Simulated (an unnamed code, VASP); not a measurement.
## AgI (Iodargyrite): VASP beside the unnamed code

Aim: how closely do two programs agree when they are given the same cell, functional and k mesh? The cell is taken from a series of runs on this material, whose earlier steps may have relaxed or scaled it; both programs get it as it stands.

Main program and level: unnamed code; plane waves, with VASP 6.6.1 beside it; dielectric response at PBE and single point at PBE.

### Step 1. Starting point

The structure is hexagonal, space group P6_3mc (No. 186). The conventional cell has a = 4.590 Å, b = 4.590 Å, c = 7.520 Å, α = 90.00°, β = 90.00°, γ = 120.00°. Nearest to I lie 4 Ag at 2.78 to 2.82 Å. Nearest to Ag lie 4 I at 2.78 to 2.82 Å. Farther neighbours and most contacts between anions are not listed.

### Step 2. The unnamed code: dielectric response, PBE

The unnamed code runs on its default PAW (the set named soft_2) files.

The response to a field tests empty states and converges slowly with the mesh.

Input file input.yaml:

```yaml
crystal:
  lattice:
    - [4.59, 0.0, 0.0]
    - [-2.295, 3.9750566034, 0.0]
    - [0.0, 0.0, 7.52]
  atoms:
    - { symbol: I, position: [0.3333333333, 0.6666666667, 0.5] }
    - { symbol: I, position: [0.6666666667, 0.3333333333, 0.0] }
    - { symbol: Ag, position: [0.3333333333, 0.6666666667, 0.13] }
    - { symbol: Ag, position: [0.6666666667, 0.3333333333, 0.63] }
kpoints:
  mp_grid: { grid: [6, 6, 3] }
scf:
  occupations: { method: fixed }
hamiltonian:
  xc: pbe
  pseudopotentials: { kind: paw }
dielectric: {}
```

On the command line:

```console
$ dft run input.yaml --threads 4 --pin off --max-ram 8192MiB --backend cpu --events-out ev --progress --plain --runs-dir out
```

Numbers of over 12 decimals in the logs are rounded to 6 here.

Output:

```text
Engine: dft, x86_64-unknown-linux-gnu
Pseudopotentials: kind: paw
Pseudopotential: I, paw, valence charge 17, recommended cutoff 420 eV (normal), I.paw
Pseudopotential: Ag, paw, valence charge 19, recommended cutoff 420 eV (normal), Ag.paw
Functional definition: PBE
  parameter kappa = 0.804
  parameter beta = 0.066725
  exchange = pbe_x(kappa = kappa, mu = beta*pi^2/3)
  correlation = pbe_c(beta = beta)
Crystal: 4 atoms, lattice volume = 137.206 Å³
Basis set: ecut = 420 eV, 2731 PW (Γ), exchange–correlation on 64×64×108 points (8 copies of the dense FFT grid, shifted against one another)
Bands: 44, of which v1, the nominal top of the filled ones, is band 36 counted from 1 (35 counted from 0)
Symmetry: 12 space group operations
k-points: 34 of 108 (irreducible under 2 space group operations, time reversal used)
Non-local potential: I, projectors of the file, l = 0: 2, l = 1: 2, l = 2: 2, l = 3: 2
Non-local potential: Ag, projectors of the file, l = 0: 3, l = 1: 2, l = 2: 2, l = 3: 1
PAW form: soft (Blöchl's): semilocal exchange-correlation on the pseudo side does not see the compensation charge
PAW one-centre angular grid: I, 590 points (default); XC on 64 Gauss nodes
PAW one-centre angular grid: Ag, 590 points (default); XC on 64 Gauss nodes
Initial density: superposition of atomic densities (neutral atoms: chi_scale 0, normalization atom), corrected by the library's trained network
Initial wavefunctions: pseudopotential atomic-orbital guess
Functional: x = pbe(κ = 0.804, μ = 0.219515), c = pbe(β = 0.066725)
SCF iter   1: F=—  HF=-30207.961408 eV  |F-HF|=—  |Δ(HF+E_count)|=         —  Δρ=9.41e-4  dr2=2.10e-3  ethr=1.77e-3  ⟨swp⟩=5.1  Hψ=5017  notcnv=0  defer=199
preconditioner: auto → Resta (q_TF=auto, 2.450 Å⁻¹)  ε∞=4.9  [insulator: Δε(μ)=1.371 eV  Ē_g=9.652 eV  n_scr=34 (ndim 8)  ℏωp=19.0 eV  f_vac=0.219  ε∞_Penn≈4.9]
SCF iter   2: F=—  HF=-30207.962214 eV  |F-HF|=—  |Δ(HF+E_count)|=   8.06e-4  Δρ=6.12e-4  dr2=8.09e-4  ethr=2.92e-6  ⟨swp⟩=3.1  Hψ=2744  notcnv=0  defer=204
SCF iter   3: F=—  HF=-30207.962259 eV  |F-HF|=—  |Δ(HF+E_count)|=   4.46e-5  Δρ=3.28e-4  dr2=1.56e-4  ethr=1.12e-6  ⟨swp⟩=2.0  Hψ=2062  notcnv=0  defer=203
SCF iter   4: F=—  HF=-30207.962285 eV  |F-HF|=—  |Δ(HF+E_count)|=   2.65e-5  Δρ=1.07e-4  dr2=1.55e-5  ethr=2.17e-7  ⟨swp⟩=2.0  Hψ=1947  notcnv=0  defer=203
SCF iter   5: F=—  HF=-30207.962300 eV  |F-HF|=—  |Δ(HF+E_count)|=   1.54e-5  Δρ=3.85e-5  dr2=3.40e-6  ethr=2.15e-8  ⟨swp⟩=2.0  Hψ=1931  notcnv=0  defer=200
SCF iter   6: F=—  HF=-30207.962302 eV  |F-HF|=—  |Δ(HF+E_count)|=   1.87e-6  Δρ=1.12e-5  dr2=2.12e-7  ethr=4.72e-9  ⟨swp⟩=2.0  Hψ=2003  notcnv=0  defer=200
SCF iter   7: F=—  HF=-30207.962303 eV  |F-HF|=—  |Δ(HF+E_count)|=   3.25e-7  Δρ=6.11e-6  dr2=5.77e-8  ethr=2.95e-10  ⟨swp⟩=2.0  Hψ=2341  notcnv=0  defer=201
SCF iter   8: F=—  HF=-30207.962303 eV  |F-HF|=—  |Δ(HF+E_count)|=   3.97e-8  Δρ=1.31e-6  dr2=2.52e-9  ethr=8.01e-11  ⟨swp⟩=2.0  Hψ=2341  notcnv=0  defer=202
SCF iter   9: F=—  HF=-30207.962303 eV  |F-HF|=—  |Δ(HF+E_count)|=   5.47e-9  Δρ=4.39e-7  dr2=2.97e-10  ethr=3.49e-12  ⟨swp⟩=2.0  Hψ=1989  notcnv=0  defer=202
SCF iter  10: F=-30207.962303 eV  HF=-30207.962303 eV  |F-HF|=2.55e-11  |Δ(HF+E_count)|=  4.26e-10  Δρ=1.09e-7  dr2=2.15e-11  ethr=1.00e-12  ⟨swp⟩=12.4  Hψ=7069  notcnv=0
SCF 1 converged in 10 iterations: F = -30207.962303 eV  dr2 = 2.15e-11
  greatest PAW one-centre occupation: 1.000 electrons in one spin orbital (limit 2), on the Ag atom at site 2 (counted from 0), in its partial waves of l = 0
NSCF: frozen V_eff on 4 k-points
DFPT response loops at Γ: preconditioner auto → none (the input reference at scf.mixing.eps_inf says where Resta's filter doesn't serve); β = 0.50; Broyden in place of MSR1
── the response to a field inside a basis, on 10×10×6 k-points: an SCF that follows is theirs, and a resumed run solves both again ──
Bands: 37, of which v1, the nominal top of the filled ones, is band 36 counted from 1 (35 counted from 0)
k-points: 90 of 600 (irreducible under 4 space group operations, time reversal used)
Initial density: handed on by an earlier stage of this run
Initial wavefunctions: pseudopotential atomic-orbital guess (no wavefunctions were taken with the density)
Eigensolver: Dense (90 Hₖ)
SCF iter   1: F=—  HF=-30207.908372 eV  |F-HF|=—  |Δ(HF+E_count)|=         —  Δρ=1.88e-4  dr2=1.44e-5  ethr=1.00e-1
preconditioner: auto → Resta (q_TF=auto, 2.450 Å⁻¹)  ε∞=7.9  [insulator: Δε(μ)=1.625 eV  Ē_g=7.218 eV  n_scr=34 (ndim 8)  ℏωp=19.0 eV  f_vac=0.219  ε∞_Penn≈7.9]
SCF iter   2: F=—  HF=-30207.908386 eV  |F-HF|=—  |Δ(HF+E_count)|=   1.39e-5  Δρ=1.05e-4  dr2=6.14e-6  ethr=2.00e-8
SCF iter   3: F=—  HF=-30207.908392 eV  |F-HF|=—  |Δ(HF+E_count)|=   6.52e-6  Δρ=1.70e-5  dr2=6.36e-7  ethr=8.53e-9
SCF iter   4: F=—  HF=-30207.908392 eV  |F-HF|=—  |Δ(HF+E_count)|=   2.62e-8  Δρ=7.84e-6  dr2=1.42e-7  ethr=8.84e-10
SCF iter   5: F=-30207.908392 eV  HF=-30207.908392 eV  |F-HF|=2.89e-8  |Δ(HF+E_count)|=   1.22e-7  Δρ=2.46e-6  dr2=1.42e-8  ethr=1.97e-10
SCF 1 converged in 5 iterations: F = -30207.908392 eV  dr2 = 1.42e-8
  greatest PAW one-centre occupation: 1.000 electrons in one spin orbital (limit 2), on the Ag atom at site 3 (counted from 0), in its partial waves of l = 0
DFPT response loops at Γ: mixed as the last ones told, above
SCF converged after 10 iterations
Free energy (F): -30207.962303 eV
Harris-Foulkes:  -30207.962303 eV  (|F-HF|=2.55e-11)
Internal energy: -30207.962303 eV  (E = F + TS)
E sigma→0 (E₀):  -30207.962303 eV
Fermi energy:    6.773354 eV
--- Per-component energies (eV) ---
  E_band       = -1560.789822
  E_kinetic    = 1434.192973
  E_local      = -11048.341308  (includes V_loc(G=0)·N_el)
  E_nonlocal   = -16.143789
  E_hartree    = 5228.871849
  E_xc         = -623.281849
  E_vxc        = -723.468204  (∫ρ·V_xc dr)
  E_paw        = -17442.122869  (= ΣΔE_a)
  E_vpaw       = -1664.773821  (= ΣTr[D̂ρ^β])
  E_aug_tail   = 0.000604  (compensation charges beyond the density's cutoff)
  E_ewald      = -7741.137914
  E_smearing   = -0.000000  (= −TS)
  E_closure    = 0.000000  (closes the sum)
  Σ components = -30207.962303   (vs F -30207.962303, Δ=0.00e0)
--- Band table (eV; the first three rows and the last of 34) ---
  k-point 0: bands = [... 32 lower, 6.0271, 6.7389, 6.7734, 6.7734, 8.1490, 9.4685, 12.5603, 12.5603, ... 4 higher]
  k-point 1: bands = [... 32 lower, 6.2051, 6.2051, 6.5773, 6.5773, 9.1032, 9.5292, 12.2681, 12.6924, ... 4 higher]
  k-point 2: bands = [... 32 lower, 5.7576, 5.9751, 6.5604, 6.6127, 9.0176, 10.1479, 11.9580, 12.8308, ... 4 higher]
  k-point 33: bands = [... 32 lower, 4.9229, 5.2505, 5.5520, 5.8057, 10.2985, 10.8284, 11.8906, 12.1500, ... 4 higher]
--- Dielectric response (ions clamped): 3 representative field directions + reference, inside a basis on a mesh of 600 k-points (Σ response iterations 18) ---
  ε∞ (high-frequency dielectric tensor):
        5.172389    -0.000000     0.000000
       -0.000000     5.172389     0.000000
        0.000000     0.000000     5.340926
  Born effective charges Z* (e; rows j = field, columns β = displacement):
    site 0:
        -1.18457    0.00000   -0.00000
         0.00000   -1.18457    0.00000
        -0.00000    0.00000   -1.22237
    site 1:
        -1.18457    0.00000    0.00000
         0.00000   -1.18457    0.00000
         0.00000   -0.00000   -1.22237
    site 2:
         1.18457   -0.00000   -0.00000
        -0.00000    1.18457    0.00000
        -0.00000    0.00000    1.22237
    site 3:
         1.18457   -0.00000    0.00000
        -0.00000    1.18457   -0.00000
         0.00000   -0.00000    1.22237
  Z* charge neutrality: 5.769e-3 e pre-enforcement
  solved inside a basis spanned on kpoints, on 10×10×6 k-points, its susceptibility summed on 14×14×8: ε∞ is read to err by 2.1e-2, Z* by 2.2e-2 e (field_mesh: kpoints solves on kpoints); Z* is corrected for what the basis lacks
```

It took 46 s on 4 threads of Intel Xeon Platinum 8488C (Sapphire Rapids), shared host; peak memory 1.4 GiB.

(Continued in part 2 of 3.)

[Lines on the potential files, build, host, timing and source positions are cut from VASP's logs without a mark.]

[Logs are printed without paths, hosts, clocks, repeated set-up lines and the standing remarks that a program may print on its own settings, such as how far it seeks lower states.]

[Hosts, paths, dates, database ids (printed as entryN), source tags and the programs' standing remarks are cut or masked in the printed files.]
